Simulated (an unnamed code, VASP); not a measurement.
# Cross-check of CoGe between VASP and the unnamed code

Wanted: the spread between two codes on one cell, functional and k mesh. The cell is taken from a series of runs on this material, whose earlier steps may have relaxed, scaled, displaced or heated it; both programs get it as it stands.

Method: plane waves, with VASP 6.6.1 beside it; PBE with D3(BJ), in the unnamed code.

## 1. Set-up

It takes space group P2_13 (No. 198, cubic). Conventional cell: a = 4.579 Å, b = 4.579 Å, c = 4.579 Å, α = 90.00°, β = 90.00°, γ = 90.00°. Nearest to Co lie 7 Ge at 2.36 to 2.57 Å. Ge has 7 Co at 2.36 to 2.57 Å nearest. Farther neighbours are not listed.

Coordinates:

```xyz
8
Lattice="4.5795 0.0000 0.0000 0.0000 4.5795 0.0000 0.0000 0.0000 4.5795" Properties=species:S:1:pos:R:3 pbc="T T T"
Co    0.6266    0.6266    0.6266
Co    1.6631    3.9529    2.9163
Co    2.9163    1.6631    3.9529
Co    3.9529    2.9163    1.6631
Ge    3.8459    3.8459    3.8459
Ge    3.0233    0.7336    1.5561
Ge    1.5561    3.0233    0.7336
Ge    0.7336    1.5561    3.0233
```

## 2. VASP: relaxation of cell and atoms, PBE with D3(BJ)

The relaxed volume is the usual yardstick between codes: in a stiff, nearly cubic crystal its relative difference is about their pressure difference at one cell divided by the bulk modulus.

Lines of VASP's logs that name or quote its potential files are left out.

INCAR reads:

```
SYSTEM = CoGe
PREC = Accurate
ENCUT = 600
EDIFF = 1E-07
NELM = 120
ISMEAR = 0
SIGMA = 0.1
LREAL = .FALSE.
ALGO = Normal
GGA = PE
IVDW = 12
NBANDS = 57
LASPH = .TRUE.
LORBIT = 11
LWAVE = .FALSE.
LCHARG = .FALSE.
ISIF = 3
IBRION = 2
NSW = 80
EDIFFG = -0.005
GGA_COMPAT = .FALSE.
NELMIN = 4
KPAR = 2
```

POSCAR reads:

```
CoGe
1.0
    4.5794750000      0.0000000000      0.0000000000
    0.0000000000      4.5794750000      0.0000000000
    0.0000000000      0.0000000000      4.5794750000
Co Ge
4 4
Direct
    0.1368305319      0.1368305319      0.1368305319
    0.3631692498      0.8631692498      0.6368305319
    0.6368305319      0.3631692498      0.8631692498
    0.8631692498      0.6368305319      0.3631692498
    0.8398080566      0.8398080566      0.8398080566
    0.6601917250      0.1601917250      0.3398080566
    0.3398080566      0.6601917250      0.1601917250
    0.1601917250      0.3398080566      0.6601917250
```

KPOINTS reads:

```
Automatic mesh
0
Gamma
8 8 8
0 0 0
```

The projector-augmented-wave data sets are Co and Ge_d (PBE family, release 64).

Started as:

```
mpirun -np 2 vasp_std
```

Numbers of over 12 decimals in the logs are rounded to 6 here.

Output:

```text
[banner, memory and clock lines left out]
running    2 mpi-ranks, on    1 nodes
 distrk:  each k-point on    1 cores,    2 groups
 distr:  one band on    1 cores,    1 groups

 POSCAR found type information on POSCAR CoGe
 POSCAR found :  2 types and       8 ions
 LDA part: xc-table for (Slater+PW92), standard interpolation
 POSCAR, INCAR and KPOINTS ok, starting setup
 FFT: planning ... GRIDC
 FFT: planning ... GRID_SOFT
 FFT: planning ... GRID
 WAVECAR not read
 entering main loop
       N       E                     dE             d eps       ncg     rms          rms(c)
DAV:   1     0.107462428311E+04    0.10746E+04   -0.41053E+04  6042   0.477E+03
DAV:   2     0.184545072476E+03   -0.89008E+03   -0.84465E+03  5130   0.110E+03
DAV:   3    -0.328619510327E+02   -0.21741E+03   -0.20816E+03  5130   0.301E+02
DAV:   4    -0.512869081995E+02   -0.18425E+02   -0.18086E+02  5764   0.979E+01
DAV:   5    -0.517925126951E+02   -0.50560E+00   -0.50427E+00  5685   0.184E+01    0.213E+01
DAV:   6    -0.555386632245E+02   -0.37462E+01   -0.57555E+01  6808   0.691E+01    0.222E+01
DAV:   7    -0.478324516592E+02    0.77062E+01   -0.27960E+01  5713   0.543E+01    0.489E+00
DAV:   8    -0.478167525156E+02    0.15699E-01   -0.22566E+00  5812   0.727E+00    0.200E+00
DAV:   9    -0.477688817393E+02    0.47871E-01   -0.17368E-01  6120   0.419E+00    0.367E-01
DAV:  10    -0.477684581219E+02    0.42362E-03   -0.19222E-02  5675   0.114E+00    0.192E-01
DAV:  11    -0.477682793890E+02    0.17873E-03   -0.14569E-03  7010   0.354E-01    0.916E-02
DAV:  12    -0.477682950042E+02   -0.15615E-04   -0.17465E-04  6284   0.140E-01    0.209E-02
DAV:  13    -0.477682933243E+02    0.16799E-05   -0.19512E-05  7104   0.519E-02    0.538E-03
DAV:  14    -0.477682930958E+02    0.22855E-06   -0.26289E-06  6252   0.143E-02    0.250E-03
DAV:  15    -0.477682927136E+02    0.38212E-06   -0.38595E-07  4951   0.579E-03    0.607E-04
DAV:  16    -0.477682926156E+02    0.98040E-07   -0.78327E-08  2777   0.238E-03
   1 F= -.51469424E+02 E0= -.51464394E+02  d E =-.514694E+02
[...]
2 F= -.51470837E+02 E0= -.51465750E+02  d E =-.141324E-02
[...]
3 F= -.51471070E+02 E0= -.51465999E+02  d E =-.164627E-02
[...]
4 F= -.51472746E+02 E0= -.51467703E+02  d E =-.167612E-02
[...]
5 F= -.51473861E+02 E0= -.51468865E+02  d E =-.279130E-02
 curvature:  -1.89 expect dE=-0.101E-03 dE for cont linesearch -0.280E-07
 trial: gam= 0.04264 g(F)=  0.506E-04 g(S)=  0.269E-05 ort =-0.691E-05 (trialstep = 0.127E+01)
 search vector abs. value=  0.586E-04
 bond charge predicted
       N       E                     dE             d eps       ncg     rms          rms(c)
DAV:   1    -0.477746465765E+02   -0.78060E-03   -0.19027E-02  5587   0.726E-01    0.476E-02
DAV:   2    -0.477746755309E+02   -0.28954E-04   -0.53779E-04  6810   0.221E-01    0.360E-02
DAV:   3    -0.477746554835E+02    0.20047E-04   -0.11632E-04  6271   0.117E-01    0.196E-02
DAV:   4    -0.477746491633E+02    0.63201E-05   -0.17198E-05  6276   0.429E-02    0.413E-03
DAV:   5    -0.477746486474E+02    0.51593E-06   -0.16875E-06  5485   0.130E-02    0.189E-03
DAV:   6    -0.477746484442E+02    0.20324E-06   -0.77254E-08  2921   0.309E-03    0.642E-04
DAV:   7    -0.477746484259E+02    0.18232E-07   -0.24149E-08  2609   0.129E-03
   6 F= -.51473899E+02 E0= -.51468894E+02  d E =-.374428E-04
 trial-energy change:   -0.000037  1 .order   -0.000040   -0.000067   -0.000012
 step:   1.6945(harm=  1.5516)  dis= 0.00065  next Energy=   -51.473901 (dE=-0.394E-04)
 reached required accuracy - stopping structural energy minimisation
```

Hardware: 2 MPI ranks of Intel Xeon Platinum 8375C at 2.90GHz (Ice Lake), shared host.

OUTCAR, selected parts (step 2):

```text
ion  position               nearest neighbor table
   1  0.137  0.137  0.137-   5 2.36   6 2.37   7 2.37   8 2.37   7 2.57   8 2.57   6 2.57   3 2.81
                             4 2.81   2 2.81   2 2.81   4 2.81   3 2.81
   2  0.363  0.863  0.637-   6 2.36   5 2.37   8 2.37   7 2.37   7 2.57   5 2.57   8 2.57   1 2.81
                             1 2.81   3 2.81   3 2.81   4 2.81   4 2.81
   3  0.637  0.363  0.863-   7 2.36   5 2.37   6 2.37   8 2.37   8 2.57   5 2.57   6 2.57   1 2.81
                             4 2.81   2 2.81   2 2.81   4 2.81   1 2.81
   4  0.863  0.637  0.363-   8 2.36   5 2.37   7 2.37   6 2.37   6 2.57   5 2.57   7 2.57   1 2.81
                             3 2.81   2 2.81   1 2.81   2 2.81   3 2.81
   5  0.840  0.840  0.840-   1 2.36   2 2.37   3 2.37   4 2.37   3 2.57   4 2.57   2 2.57   6 2.84
                             7 2.84   6 2.84   7 2.84   8 2.84   8 2.84
   6  0.660  0.160  0.340-   2 2.36   3 2.37   1 2.37   4 2.37   1 2.57   4 2.57   3 2.57   5 2.84
                             5 2.84   8 2.84   8 2.84   7 2.84   7 2.84
   7  0.340  0.660  0.160-   3 2.36   4 2.37   1 2.37   2 2.37   1 2.57   2 2.57   4 2.57   5 2.84
                             8 2.84   8 2.84   5 2.84   6 2.84   6 2.84
   8  0.160  0.340  0.660-   4 2.36   2 2.37   1 2.37   3 2.37   1 2.57   3 2.57   2 2.57   6 2.84
                             7 2.84   7 2.84   6 2.84   5 2.84   5 2.84

  LATTYP: Found a simple cubic cell.
 ALAT       =     4.5794750000

 Subroutine GETGRP returns: Found 12 space group operations
 (whereof  3 operations were pure point group operations)

The static configuration has the point symmetry C_3 .
 The point group associated with its full space group is T   .

 Found     45 irreducible k-points:

   k-points           NKPTS =     45   k-points in BZ     NKDIM =     45   number of bands    NBANDS=     57

   dimension x,y,z NGX =    40 NGY =   40 NGZ =   40
   dimension x,y,z NGXF=    80 NGYF=   80 NGZF=   80

   ENCUT  =  600.0 eV  44.10 Ry    6.64 a.u.   9.15  9.15  9.15*2*pi/ulx,y,z

   NELECT =      92.0000    total number of electrons

 k-points in reciprocal lattice and weights: Automatic mesh
   0.00000000  0.00000000  0.00000000       0.002
   0.12500000  0.00000000  0.00000000       0.012
   0.25000000  0.00000000  0.00000000       0.012
   0.37500000  0.00000000  0.00000000       0.012
   0.50000000  0.00000000  0.00000000       0.006
   0.12500000  0.12500000  0.00000000       0.023
   0.25000000  0.12500000  0.00000000       0.023
  -0.12500000  0.25000000  0.00000000       0.023
   0.37500000  0.12500000  0.00000000       0.023
[...]
0.50000000  0.50000000  0.37500000       0.012
   0.50000000  0.50000000  0.50000000       0.002

 Edisp (eV)   -3.70000

 average (electrostatic) potential at core
       1 -77.6646       2 -77.6646       3 -77.6646       4 -77.6646       5 -68.8062
       6 -68.8062       7 -68.8062       8 -68.8062

 E-fermi :  10.6586

 k-point     1 :       0.0000    0.0000    0.0000
  band No.  band energies     occupation
    ...
     43       9.9754      2.00000
     44       9.9754      2.00000
     45      10.5983      1.60677
     46      10.5983      1.60675
     47      10.5983      1.60675
     48      12.5109      0.00000
     49      12.5109      0.00000
     50      12.5109      0.00000
     51      13.4931      0.00000
     52      13.4931      0.00000
    ...

 k-point     2 :       0.1250    0.0000    0.0000
  band No.  band energies     occupation
    ...
     42       9.9506      2.00000
     43       9.9809      2.00000
     44      10.0648      2.00000
     45      10.4656      1.99366
     46      10.5631      1.82310
     47      10.8664      0.00330
     48      12.0600      0.00000
     49      12.3089      0.00000
     50      12.6956      0.00000
     51      12.9518      0.00000
    ...

 k-point     3 :       0.2500    0.0000    0.0000
  band No.  band energies     occupation
    ...
     42       9.8859      2.00000
     43       9.9999      2.00000
     44      10.1062      2.00000
     45      10.3808      1.99991
     46      10.4650      1.99383
     47      11.4054      0.00000
     48      11.7507      0.00000
     49      12.0083      0.00000
     50      12.2997      0.00000
     51      12.6120      0.00000
    ...

 Edisp (eV)   -3.69925

  Total      -0.00933    -0.00933    -0.00933    -0.00000    -0.00000     0.00000
  in kB      -0.15551    -0.15551    -0.15551    -0.00000    -0.00000     0.00000
  external pressure =       -0.16 kB  Pullay stress =        0.00 kB

  energy-cutoff  :      600.00
  volume of cell :       96.08
      direct lattice vectors                 reciprocal lattice vectors
     4.580142385  0.000000000 -0.000000000     0.218333824  0.000000000  0.000000000
     0.000000000  4.580142385 -0.000000000    -0.000000000  0.218333824  0.000000000
     0.000000000  0.000000000  4.580142385    -0.000000000  0.000000000  0.218333824

 POSITION                                       TOTAL-FORCE (eV/Angst)
 -----------------------------------------------------------------------------------
      0.63779      0.63779      0.63779         0.000110      0.000110      0.000110
      1.65228      3.94235      2.92787        -0.000110     -0.000110      0.000110
      2.92787      1.65228      3.94235         0.000110     -0.000110     -0.000110
      3.94235      2.92787      1.65228        -0.000110      0.000110     -0.000110
      3.84944      3.84944      3.84944        -0.002340     -0.002340     -0.002340
      3.02078      0.73071      1.55936         0.002340      0.002340     -0.002340
      1.55936      3.02078      0.73071        -0.002340      0.002340      0.002340
      0.73071      1.55936      3.02078         0.002340     -0.002340      0.002340
 -----------------------------------------------------------------------------------
    total drift:                                0.000352      0.000391      0.000326

  FREE ENERGIE OF THE ION-ELECTRON SYSTEM (eV)
  ---------------------------------------------------
  free  energy   TOTEN  =       -51.4738987757 eV

  energy  without entropy=      -51.4638885105  energy(sigma->0) =      -51.46889364

 reached required accuracy - stopping structural energy minimisation

 total charge
# of ion       s       p       d       tot
------------------------------------------
    1        0.392   0.517   7.542   8.451
    2        0.392   0.517   7.542   8.451
    3        0.392   0.517   7.542   8.451
    4        0.392   0.517   7.542   8.451
    5        1.108   1.255  10.138  12.500
    6        1.108   1.255  10.138  12.500
    7        1.108   1.255  10.138  12.500
    8        1.108   1.255  10.138  12.500
--------------------------------------------------
tot          5.997   7.088  70.721  83.806

[... 3 further parts left out ...]
```

CONTCAR:

```
CoGe
   1.00000000000000
     4.5801423853664227    0.0000000000000000   -0.0000000000000000
     0.0000000000000000    4.5801423853664227   -0.0000000000000000
     0.0000000000000000    0.0000000000000000    4.5801423853664227
  Co              Ge
     4     4
Direct
     0.1392520818285590    0.1392520818285590    0.1392520818285590
     0.3607476998714461    0.8607476998714459    0.6392520818285591
     0.6392520818285591    0.3607476998714461    0.8607476998714459
     0.8607476998714459    0.6392520818285591    0.3607476998714461
     0.8404618862541379    0.8404618862541379    0.8404618862541379
     0.6595378953458583    0.1595378953458582    0.3404618862541379
     0.3404618862541379    0.6595378953458583    0.1595378953458582
     0.1595378953458582    0.3404618862541379    0.6595378953458583
```

This run has no spin polarisation, so a moment on Co, if there is one, isn't seen. Dispersion corrections of this kind ignore metallic screening and tend to overbind metals.

[end of part 1 of 2]

[Lines on the potential files, build, host, timing and source positions are cut from VASP's logs without a mark.]

[Logs are printed without paths, hosts, clocks, repeated set-up lines and the standing remarks that a program may print on its own settings, such as how far it seeks lower states.]

[Hosts, paths, dates, database ids (printed as entryN), source tags and the programs' standing remarks are cut or masked in the printed files.]

[VASP runs that did not converge can be left out without a line of their own.]
